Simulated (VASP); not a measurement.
# Cs3Pt (Pm-3m) in VASP: a series of runs

Aim: see how the results for Cs3Pt move with the level of theory and the settings. Levels: PBE+dDsC+U, PBEsol+D4+U, optPBE-vdW, PBE+D3(BJ). Tasks: density of states, elastic constants, electric field gradients, band structure.

Program: VASP 6.6.1. These are calculated values, not measurements. Logs are shortened: lines on timing, memory, paths and dates and some standing lists are left out, and cuts for length are marked.

**1. Starting point**

Symmetry: Pm-3m, No. 221, cubic system. The conventional cell has a = 5.778 Å, b = 5.778 Å, c = 5.778 Å, α = 90.00°, β = 90.00°, γ = 90.00°. Pt (site symmetry m-3m) is surrounded by 12 Cs at 4.09 Å. Around Cs (site symmetry 4/mmm) lie 4 Pt at 4.09 Å and 8 Cs at 4.09 Å.

The cell comes from a database or a generator and needn't be the stable form of this composition.

**2. Density of states, PBE+dDsC+U (volume scaled by 1.04)**

run.py reads:

```python
from ase.calculators.vasp import Vasp
from ase.dft.dos import DOS
from ase.io import read

atoms = read('Cs3Pt.cif', primitive_cell=True, subtrans_included=False)
calc = Vasp(
    directory='calc',
    xc='pbe',
    pp='PBE',
    setups='minimal',
    prec='Accurate',
    encut=500,
    ediff=1e-06,
    ismear=1,
    sigma=0.2,
    lreal=False,
    lasph=True,
    nelm=60,
    algo='Fast',
    isif=2,
    lwave=False,
    lcharg=False,
    lmaxmix=4,
    ldautype=2,
    ldauprint=1,
    ivdw=4,
    lorbit=11,
    ldau_luj={'Pt': {'L': 2, 'U': 7, 'J': 0}},
    kpts=[5, 5, 5],
    gamma=True,
    nbands=26,
)
atoms.calc = calc

print('energy (eV):', atoms.get_potential_energy())
print('free energy (eV):', atoms.get_potential_energy(force_consistent=True))
print('forces (eV/A):')
print(atoms.get_forces())
print('stress (eV/A^3, Voigt):', atoms.get_stress())
print('Fermi level (eV):', calc.get_fermi_level())
dos = DOS(calc, width=0.1, window=(-10, 10), npts=301)
print('E - E_F (eV), DOS (1/eV)')
for e, g in zip(dos.get_energies(), dos.get_dos()):
    print(f'{e:8.3f} {g:10.4f}')
```

Cs3Pt.cif reads:

```cif
data_Cs3Pt
_cell_length_a 5.85368347
_cell_length_b 5.85368347
_cell_length_c 5.85368347
_cell_angle_alpha 90.00000000
_cell_angle_beta 90.00000000
_cell_angle_gamma 90.00000000
_space_group_name_H-M_alt 'Pm-3m'
_space_group_name_Hall '-P 4 2 3'
_space_group_IT_number 221
loop_
_space_group_symop_operation_xyz
'x,y,z'
'-x,-y,-z'
'-y,x,z'
'y,-x,-z'
'-x,-y,z'
'x,y,-z'
'y,-x,z'
'-y,x,-z'
'x,-y,-z'
'-x,y,z'
'-y,-x,-z'
'y,x,z'
'-x,y,-z'
'x,-y,z'
'y,x,-z'
'-y,-x,z'
'z,x,y'
'-z,-x,-y'
'z,-y,x'
'-z,y,-x'
'z,-x,-y'
'-z,x,y'
'z,y,-x'
'-z,-y,x'
'-z,x,-y'
'z,-x,y'
'-z,-y,-x'
'z,y,x'
'-z,-x,y'
'z,x,-y'
'-z,y,x'
'z,-y,-x'
'y,z,x'
'-y,-z,-x'
'x,z,-y'
'-x,-z,y'
'-y,z,-x'
'y,-z,x'
'-x,z,y'
'x,-z,-y'
'-y,-z,x'
'y,z,-x'
'-x,-z,-y'
'x,z,y'
'y,-z,-x'
'-y,z,x'
'x,-z,y'
'-x,z,-y'
loop_
_atom_site_label
_atom_site_type_symbol
_atom_site_symmetry_multiplicity
_atom_site_Wyckoff_symbol
_atom_site_fract_x
_atom_site_fract_y
_atom_site_fract_z
_atom_site_occupancy
Pt1 Pt 1 b 0.5000000000 0.5000000000 0.5000000000 1
Cs1 Cs 3 d 0.5000000000 0.0000000000 0.0000000000 1
```

Potentials or basis: VASP PAW PBE potentials, release 64 (Pt, Cs_sv).

Launch:

```
> python run.py
```

Output:

```text
energy (eV): -4.52602705
free energy (eV): -4.52998931
forces (eV/A):
[[0. 0. 0.]
 [0. 0. 0.]
 [0. 0. 0.]
 [0. 0. 0.]]
stress (eV/A^3, Voigt): [ 0.00689033  0.00689033  0.00689033  0.          0.         -0.        ]
Fermi level (eV): 2.60725474
E - E_F (eV), DOS (1/eV)
 -10.000     7.6238
  -9.933     1.7944
  -9.867     0.2013
  -9.800     0.0100
  -9.733     0.0002
  -9.667     0.0000
[... 293 lines left out ...]
   9.933     0.0000
  10.000     0.0000
```

Wall time 50 s (1 thread of Intel Xeon 6975P-C (Granite Rapids), shared host); peak memory 0.34 GiB.

What came out:

| Property | Result |
| --- | --- |
| Free energy | -4.5300 eV |
| Pressure | -1.1 GPa |
| Band gap on the k mesh | none (metal or under the smearing width) |
| Valence electrons inside the program's atomic spheres | Pt 9.70; Cs 6.56 |
| Hirshfeld charges | Pt -0.69; Cs +0.23 e |
| Dispersion energy per atom | -0.191 eV |

States per cell in windows of 0.5 eV (zero at the Fermi level; states under -8 eV left out):
```
from (eV)  total  Pt1_d  Cs4_d  Cs2_d  Cs3_d  Pt1_s  Pt1_p
     -8.0   0.00   0.00   0.00   0.00   0.00   0.00   0.00
     -7.5   0.00   0.00   0.00   0.00   0.00   0.00   0.00
     -7.0   0.00   0.00   0.00   0.00   0.00   0.00   0.00
     -6.5   0.00   0.00   0.00   0.00   0.00   0.00   0.00
     -6.0   0.00   0.00   0.00   0.00   0.00   0.00   0.00
     -5.5   0.00   0.00   0.00   0.00   0.00   0.00   0.00
     -5.0   0.00   0.00   0.00   0.00   0.00   0.00   0.00
     -4.5   0.00   0.00   0.00   0.00   0.00   0.00   0.00
     -4.0   0.00   0.00   0.00   0.00   0.00   0.00   0.00
     -3.5   0.00   0.00   0.00   0.00   0.00   0.00   0.00
     -3.0   0.24   0.22   0.00   0.00   0.00   0.00   0.00
     -2.5  10.60   9.39   0.01   0.01   0.01   0.05   0.00
     -2.0   0.36   0.24   0.00   0.00   0.00   0.09   0.00
     -1.5   1.50   0.03   0.01   0.01   0.01   0.47   0.00
     -1.0   0.16   0.00   0.01   0.01   0.01   0.01   0.00
     -0.5   0.76   0.00   0.02   0.02   0.02   0.02   0.01
      0.0   0.96   0.01   0.02   0.02   0.02   0.01   0.02
      0.5   1.16   0.01   0.04   0.04   0.04   0.00   0.04
      1.0   2.96   0.06   0.12   0.12   0.12   0.01   0.11
      1.5   3.51   0.07   0.21   0.21   0.21   0.01   0.10
      2.0   3.29   0.04   0.20   0.20   0.20   0.00   0.07
      2.5   2.49   0.04   0.18   0.18   0.18   0.01   0.03
      3.0   0.70   0.01   0.04   0.04   0.04   0.01   0.02
      3.5   0.01   0.00   0.00   0.00   0.00   0.00   0.00
      4.0   0.00   0.00   0.00   0.00   0.00   0.00   0.00
      4.5   0.00   0.00   0.00   0.00   0.00   0.00   0.00
```

Eigenvalues of the final occupation matrices:
| site | spin | trace | eigenvalues |
| --- | --- | --- | --- |
| site 1 d | 1 | 4.56 | 0.91 0.91 0.91 0.91 0.91 |
| site 1 d | 2 | 4.56 | 0.91 0.91 0.91 0.91 0.91 |

Caveat: U without spin polarisation on a metal has little footing; pairwise dispersion overbinds metals, which lowers pressure and volume; the U is typed as a test and isn't derived for this compound.

**3. Elastic constants, PBEsol+D4+U**

POSCAR reads:

```
Cs3Pt
1.0
    5.7776530000      0.0000000000      0.0000000000
    0.0000000000      5.7776530000      0.0000000000
    0.0000000000      0.0000000000      5.7776530000
Pt Cs
1 3
Direct
    0.5000000000      0.5000000000      0.5000000000
    0.5000000000      0.0000000000      0.0000000000
    0.0000000000      0.5000000000      0.0000000000
    0.0000000000      0.0000000000      0.5000000000
```

INCAR.step1 reads:

```
ALGO = Normal
EDIFF = 1E-8
EDIFFG = -0.002
ENCUT = 600
GGA = PS
IBRION = 2
ISIF = 3
ISMEAR = 0
IVDW = 13
LASPH = T
LCHARG = F
LDAU = T
LDAUJ = 0.9 0
LDAUL = 2 -1
LDAUPRINT = 1
LDAUTYPE = 1
LDAUU = 6.2 0
LMAXMIX = 4
LREAL = F
LWAVE = F
NELM = 100
NSW = 40
PREC = Accurate
SIGMA = 0.01
```

INCAR.step2 reads:

```
ALGO = Normal
EDIFF = 1E-8
ENCUT = 600
GGA = PS
IBRION = 6
ISIF = 3
ISMEAR = 0
IVDW = 13
LASPH = T
LCHARG = F
LDAU = T
LDAUJ = 0.9 0
LDAUL = 2 -1
LDAUPRINT = 1
LDAUTYPE = 1
LDAUU = 6.2 0
LMAXMIX = 4
LREAL = F
LWAVE = F
NELM = 100
NFREE = 2
NSW = 1
POTIM = 0.015
PREC = Accurate
SIGMA = 0.01
```

KPOINTS reads:

```
k-points
0
Gamma
  3 3 3
```

Potentials or basis: VASP PAW PBE potentials, release 64 (Pt, Cs_sv).

Launch:

```
> cat potpaw_PBE.64/Pt/POTCAR potpaw_PBE.64/Cs_sv/POTCAR > POTCAR
> cp INCAR.step1 INCAR
> mpirun -np 1 vasp_std > vasp.out
> cp CONTCAR POSCAR
> cp INCAR.step2 INCAR
> mpirun -np 1 vasp_std > vasp.out
```

OUTCAR:

```text
EDIFF = 1E-8
   ENCUT = 600
   GGA = PS
   IBRION = 6
   ISIF = 3
   ISMEAR = 0
   IVDW = 13
   LASPH = T
   LREAL = F
   NELM = 100
   NFREE = 2
   NSW = 1
   POTIM = 0.015
   PREC = Accurate

 ion  position               nearest neighbor table
   1  0.500  0.500  0.500-
   2  0.500  0.000  0.000-
[... 711 lines left out ...]
      0.000000  2.677631  0.000000    -0.387434   -0.000747    0.000000
      0.000000  0.000000  2.677631    -0.387434    0.000346    0.000000
[... 71 lines left out ...]
  12 f/i=    0.001359 THz     0.008538 2PiTHz    0.045326 cm-1     0.005620 meV
             X         Y         Z           dx          dy          dz
      2.677631  2.677631  2.677631     0.554548    0.128824    0.017460
      2.677631  0.000000  0.000000     0.461809    0.107353    0.014550
      0.000000  2.677631  0.000000     0.462123    0.107280    0.014550
      0.000000  0.000000  2.677631     0.462123    0.107353    0.014540

--------------------------------------------------------------------------------------------------------

 ELASTIC MODULI CONTR FROM IONIC RELAXATION (kBar)
 Direction    XX          YY          ZZ          XY          YZ          ZX
 --------------------------------------------------------------------------------
 XX           0.0000      0.0000      0.0000      0.0000      0.0000      0.0000
 YY           0.0000      0.0000      0.0000      0.0000      0.0000      0.0000
 ZZ           0.0000      0.0000      0.0000      0.0000      0.0000      0.0000
 XY           0.0000      0.0000      0.0000      0.0000      0.0000      0.0000
 YZ           0.0000      0.0000      0.0000      0.0000      0.0000      0.0000
 ZX           0.0000      0.0000      0.0000      0.0000      0.0000      0.0000
 --------------------------------------------------------------------------------

 TOTAL ELASTIC MODULI (kBar)
 Direction    XX          YY          ZZ          XY          YZ          ZX
 --------------------------------------------------------------------------------
 XX         275.3121     72.8787     72.8787      0.0000     -0.0000      0.0000
 YY          72.8787    275.3121     72.8787     -0.0000      0.0000      0.0000
 ZZ          72.8787     72.8787    275.3121     -0.0000     -0.0000      0.0000
 XY           0.0000     -0.0000     -0.0000     71.6806      0.0000      0.0000
 YZ          -0.0000      0.0000     -0.0000      0.0000     71.6806      0.0000
 ZX           0.0000      0.0000      0.0000      0.0000      0.0000     71.6806
 --------------------------------------------------------------------------------
```

Wall time 6.9 min (1 thread of Intel Xeon 6975P-C (Granite Rapids), shared host); peak memory 0.37 GiB.

Results:

* Relaxed volume: 38.40 Å³/atom
* Relaxed cell: a = 5.355 Å, b = 5.355 Å, c = 5.355 Å, α = 90.00°, β = 90.00°, γ = 90.00°
* Space group after relaxing (to 0.05 Å): Pm-3m (No. 221)
* Elastic constants C11, C12, C44: 28, 7, 7 GPa
* Voigt bulk modulus: 14 GPa
* Highest phonon frequency at Γ, LO-TO splitting left out: 82 cm⁻¹
* Dispersion energy per atom: -0.105 eV

Step by step:
```
step  energy change (eV)  largest force (eV/Å)  pressure (GPa)  volume (Å³)
   1              0.0000                0.0000           -1.40       192.87
   2             -0.0957                0.0000           -1.34       181.31
   3             -0.2411                0.0000            0.41       149.42
   4             -0.2452                0.0000           -0.17       155.55
   5             -0.2463                0.0000           -0.01       153.69
   6             -0.2462                0.0000            0.06       152.96
   7             -0.2463                0.0000            0.01       153.43
   8             -0.2463                0.0000            0.00       153.58
```

Final structure:
```
Pt Cs
1.0
     5.35526    0.00000    0.00000
     0.00000    5.35526    0.00000
     0.00000    0.00000    5.35526
Pt Cs
1 3
Direct
  0.50000 0.50000 0.50000
  0.50000 0.00000 0.00000
  0.00000 0.50000 0.00000
  0.00000 0.00000 0.50000
```

Phonon frequencies in cm⁻¹ (negative: imaginary):
```tsv
q point	frequencies
(0.000, 0.000, 0.000)	0 0 0 10 10 10 46 46 46 82 82 82
```

Elastic tensor in Voigt notation (GPa, in the Cartesian axes of the cell as first typed):
```
28  7  7  0  0  0
 7 28  7  0  0  0
 7  7 28  0  0  0
 0  0  0  7  0  0
 0  0  0  0  7  0
 0  0  0  0  0  7
```

Eigenvalues of the final occupation matrices:
| site | spin | trace | eigenvalues |
| --- | --- | --- | --- |
| site 1 d | 1 | 4.43 | 0.88 0.88 0.89 0.89 0.89 |
| site 1 d | 2 | 4.43 | 0.88 0.88 0.89 0.89 0.89 |

Clamped-ion elastic tensor (GPa):
```
28  7  7  0  0  0
 7 28  7  0  0  0
 7  7 28  0  0  0
 0  0  0  7  0  0
 0  0  0  0  7  0
 0  0  0  0  0  7
```

Caveat: the k mesh is coarse (spacing up to 0.36 Å⁻¹), so the values aren't converged; the volume moved by over 15 % at a fixed basis, so the end points are rough; the PAW data sets were made with another functional, which shifts forces and pressure a little; the U is typed as a test and isn't derived for this compound. Spin-orbit coupling is left out, which matters for the levels of Cs, Pt.

(Part 1 of 2 ends here.)
